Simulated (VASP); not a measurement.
# TaO3 (R3m) in VASP: single point with r2SCAN

Aim: the single point of TaO3 with r2SCAN.

Program: VASP 6.6.1. These are calculated values, not measurements. Logs are shortened: lines on timing, memory, paths and dates and some standing lists are left out, and cuts for length are marked.

### Step 1. The cell of the first run

It takes space group R3m (No. 160, trigonal). The conventional cell has a = 5.555 Å, b = 5.555 Å, c = 6.803 Å, α = 90.00°, β = 90.00°, γ = 120.00°. Within 2.6 Å of Ta (site symmetry 3m) lie 6 O at 1.93 to 2.00 Å. O (site symmetry m) has 2 Ta at 1.93 to 2.00 Å within 2.6 Å.

### Step 2. Single point, r2SCAN, collinear spin, ferromagnetic start (atom 1 (Ta) moved -0.067 Å along Cartesian [1 1 1])

Contents of POSCAR:

```
TaO3
1.0
    3.9276404689      0.0000000000      0.0000000000
    0.0000000000      3.9276404689      0.0000000000
    0.0000000000      0.0000000000      3.9276404689
Ta O
1 3
Direct
    0.4901953187      0.4901953187      0.4901953187
    0.0000000000      0.5000000000      0.5000000000
    0.5000000000      0.5000000000      0.0000000000
    0.5000000000      0.0000000000      0.5000000000
```

Contents of INCAR.step1:

```
  ALGO = Normal
  EDIFF = 1E-4
  ENCUT = 520
  GGA = PE
  ISMEAR = 0
  ISPIN = 2
  KPAR = 4
  LASPH = T
  LCHARG = F
  LMAXMIX = 4
  LREAL = F
  LWAVE = T
  MAGMOM = 0 0.38 0.38 0.38
  NBANDS = 26
  NELM = 150
  PREC = Accurate
  SIGMA = 0.15
```

Contents of INCAR.step2:

```
  ALGO = Normal
  EDIFF = 1E-7
  ENCUT = 520
  ISIF = 2
  ISMEAR = 0
  ISPIN = 2
  ISTART = 1
  KPAR = 4
  LASPH = T
  LCHARG = T
  LMAXMIX = 4
  LMIXTAU = T
  LORBIT = 11
  LREAL = F
  LVHAR = T
  LWAVE = F
  MAGMOM = 0 0.38 0.38 0.38
  METAGGA = R2SCAN
  NBANDS = 26
  NELM = 150
  PREC = Accurate
  SIGMA = 0.15
```

Contents of KPOINTS:

```
k-points
0
Gamma
  12 12 12
```

Potentials or basis: VASP PAW PBE potentials, release 64 (Ta_pv, O).

The run is started by

```sh
$ cat potpaw_PBE.64/Ta_pv/POTCAR potpaw_PBE.64/O/POTCAR > POTCAR
$ cp INCAR.step1 INCAR
$ mpirun -np 4 vasp_std > vasp.out
$ cp INCAR.step2 INCAR
$ mpirun -np 4 vasp_std > vasp.out
```

OUTCAR:

```text
EDIFF = 1E-7
   ENCUT = 520
   ISIF = 2
   ISMEAR = 0
   ISPIN = 2
   ISTART = 1
   LASPH = T
   LORBIT = 11
   LREAL = F
   METAGGA = R2SCAN
   NELM = 150
   PREC = Accurate

 ion  position               nearest neighbor table
   1  0.490  0.490  0.490-   2 1.93   3 1.93   4 1.93   3 2.00   2 2.00   4 2.00
   2  0.000  0.500  0.500-   1 1.93   1 2.00
   3  0.500  0.500  0.000-   1 1.93   1 2.00
   4  0.500  0.000  0.500-   1 1.93   1 2.00

  LATTYP: Found a simple cubic cell.
 ALAT       =     3.9276404689

  Lattice vectors:

 A1 = (   3.9276404689,   0.0000000000,   0.0000000000)
 A2 = (   0.0000000000,   3.9276404689,   0.0000000000)
 A3 = (   0.0000000000,   0.0000000000,   3.9276404689)

Analysis of symmetry for initial positions (statically):
=====================================================================
 Subroutine PRICEL returns:
 Original cell was already a primitive cell.

 Routine SETGRP: Setting up the symmetry group for a
 simple cubic supercell.

 Subroutine GETGRP returns: Found  6 space group operations
 (whereof  6 operations were pure point group operations)
 out of a pool of 48 trial point group operations.

The static configuration has the point symmetry C_3v.

Analysis of symmetry for dynamics (positions and initial velocities):
=====================================================================
 Subroutine PRICEL returns:
 Original cell was already a primitive cell.

 Routine SETGRP: Setting up the symmetry group for a
 simple cubic supercell.

 Subroutine GETGRP returns: Found  6 space group operations
 (whereof  6 operations were pure point group operations)
 out of a pool of 48 trial point group operations.

The dynamic configuration has the point symmetry C_3v.

Analysis of structural, dynamic, and magnetic symmetry:
=====================================================================
 Subroutine PRICEL returns:
 Original cell was already a primitive cell.

 Routine SETGRP: Setting up the symmetry group for a
 simple cubic supercell.

 Subroutine GETGRP returns: Found  6 space group operations
 (whereof  6 operations were pure point group operations)
 out of a pool of 48 trial point group operations.

The overall configuration has the point symmetry C_3v.

 Subroutine INISYM returns: Found  6 space group operations
 (whereof  6 operations are pure point group operations),
 and found     1 'primitive' translations

[... 123 lines left out ...]
   METAGGA = R2SCAN    functional components
   LHFCALC =     F    Hartree Fock is set to
   AEXX    =    0.0000 exact exchange contribution
   IVDW    =     0    specifies the selected vdW correction
   LEPSILON=     F    determine dielectric tensor
   LRPA    =     F    only Hartree local field effects (RPA)
 spin polarized calculation
 Gauss-broadening in eV      SIGMA  =   0.15
  energy-cutoff  :      520.00
  volume of cell :       60.59
 maximum number of plane-waves:      1654
 NGX is ok and might be reduce to    30
   NGX = 15   NGY = 15   NGZ = 15

 number of electron      29.0000001 magnetization       0.9999962

 Free energy of the ion-electron system (eV)
  ---------------------------------------------------
  ext. energy  EPLUGINS =         0.00000000
  ---------------------------------------------------
  free energy    TOTEN  =       -76.12119453 eV

  energy without entropy =      -76.10596243  energy(sigma->0) =      -76.11357848

 E-fermi :  -1.0079     XC(G=0):  -9.8395

 val. band max:       -1.0083165895   @ k =  -0.4167   0.2500   0.2500
 cond. band min:      -1.0076642355   @ k =  -0.2500   0.4167   0.2500
 fundamental gap:      0.0006523540
 Fermi energy:        -1.0079053263

 spin component 1

 k-point     1 :       0.0000    0.0000    0.0000
  band No.  band energies     occupation
      1     -35.8240      1.00000
      2     -35.8239      1.00000
      3     -35.8196      1.00000
      4     -19.9776      1.00000
      5     -19.3338      1.00000
      6     -19.3338      1.00000
[... 685 lines left out ...]
     25      15.7219      0.00000
     26      15.7785      0.00000

 [... further k-points ...]

 spin component 2

 k-point     1 :       0.0000    0.0000    0.0000
  band No.  band energies     occupation
      1     -35.9271      1.00000
      2     -35.9271      1.00000
      3     -35.9224      1.00000
      4     -19.2831      1.00000
      5     -18.5944      1.00000
      6     -18.5944      1.00000
[... 685 lines left out ...]
     25      15.8220      0.00000
     26      15.8684      0.00000

 [... further k-points ...]

------------------------ aborting loop because EDIFF is reached ----------------------------------------

  FORCE on cell =-STRESS in cart. coord.  units (eV):
  Direction    XX          YY          ZZ          XY          YZ          ZX
  --------------------------------------------------------------------------------------
  -------------------------------------------------------------------------------------
  Total        0.4533743      0.4533743      0.4533743     -0.0212204     -0.0212204     -0.0212204
  in kB       11.9887051     11.9887051     11.9887051     -0.5611361     -0.5611361     -0.5611361
  external PRESSURE =      11.9887051 kB  Pullay stress =       0.0000000 kB

 VOLUME and BASIS-vectors are now :
 -----------------------------------------------------------------------------
  energy-cutoff  :      520.00
  volume of cell :       60.59
      direct lattice vectors                 reciprocal lattice vectors
     3.927640469  0.000000000  0.000000000     0.254605789  0.000000000  0.000000000
     0.000000000  3.927640469  0.000000000     0.000000000  0.254605789  0.000000000
     0.000000000  0.000000000  3.927640469     0.000000000  0.000000000  0.254605789

 POSITION                                       TOTAL-FORCE (eV/Angst)
 -----------------------------------------------------------------------------------
      1.92531      1.92531      1.92531         0.268776      0.268776      0.268776
      0.00000      1.96382      1.96382        -0.312780      0.022002      0.022002
      1.96382      1.96382      0.00000         0.022002      0.022002     -0.312780
      1.96382      0.00000      1.96382         0.022002     -0.312780      0.022002
 -----------------------------------------------------------------------------------
    total drift:                               -0.003504     -0.003504     -0.003504

  FREE ENERGIE OF THE ION-ELECTRON SYSTEM (eV)
  ---------------------------------------------------
  free  energy   TOTEN  =       -76.1211945318 eV

  energy  without entropy=      -76.1059624256  energy(sigma->0) =      -76.11357848

 total charge

# of ion       s       p       d       tot
------------------------------------------
    1        0.371   6.383   2.055   8.809
    2        1.584   3.463   0.000   5.047
    3        1.584   3.463   0.000   5.047
    4        1.584   3.463   0.000   5.047
--------------------------------------------------
tot          5.123  16.772   2.055  23.950

 magnetization (x)

# of ion       s       p       d       tot
------------------------------------------
    1       -0.006  -0.009  -0.124  -0.139
    2        0.006   0.327   0.000   0.333
    3        0.006   0.327   0.000   0.333
    4        0.006   0.327   0.000   0.333
--------------------------------------------------
tot          0.012   0.972  -0.124   0.860
```

OUTCAR.step1:

```text
EDIFF = 1E-4
   ENCUT = 520
   GGA = PE
   ISMEAR = 0
[... 1642 lines left out ...]
      1.92531      1.92531      1.92531         0.288897      0.288897      0.288897
      0.00000      1.96382      1.96382        -0.351635      0.031369      0.031369
      1.96382      1.96382      0.00000         0.031369      0.031369     -0.351635
      1.96382      0.00000      1.96382         0.031369     -0.351635      0.031369
 -----------------------------------------------------------------------------------
    total drift:                                0.000280      0.000280      0.000280

  FREE ENERGIE OF THE ION-ELECTRON SYSTEM (eV)
  ---------------------------------------------------
  free  energy   TOTEN  =       -35.7221176312 eV

  energy  without entropy=      -35.6999873335  energy(sigma->0) =      -35.71105248
```

It took 15 min on 4 MPI ranks of AMD EPYC 9755, shared host; peak memory 0.49 GiB.

Results:

```
Free energy                                           : -76.1212 eV
Pressure                                              : 1.2 GPa
Largest force                                         : 0.466 eV/Å
Band gap on the k mesh                                : zero (filled and empty bands overlap)
Net moment                                            : 1.00 μB per cell
Site moments                                          : Ta -0.14; O +0.33 μB
Valence electrons inside the program's atomic spheres : Ta 8.81; O 5.05
```

Forces on the atoms (eV/Å):
```
Ta   0.269  0.269  0.269
O   -0.313  0.022  0.022
O    0.022  0.022 -0.313
O    0.022 -0.313  0.022
```

Stress tensor (GPa, compression positive):
```
 1.20 -0.06 -0.06
-0.06  1.20 -0.06
-0.06 -0.06  1.20
```

Caveat: the cell differs from its parent crystal (atom 1 (Ta) moved -0.067 Å along Cartesian [1 1 1]); the PAW data sets were made with another functional, which shifts forces and pressure a little; spin-orbit coupling is left out, which moves the levels of the heavy elements.
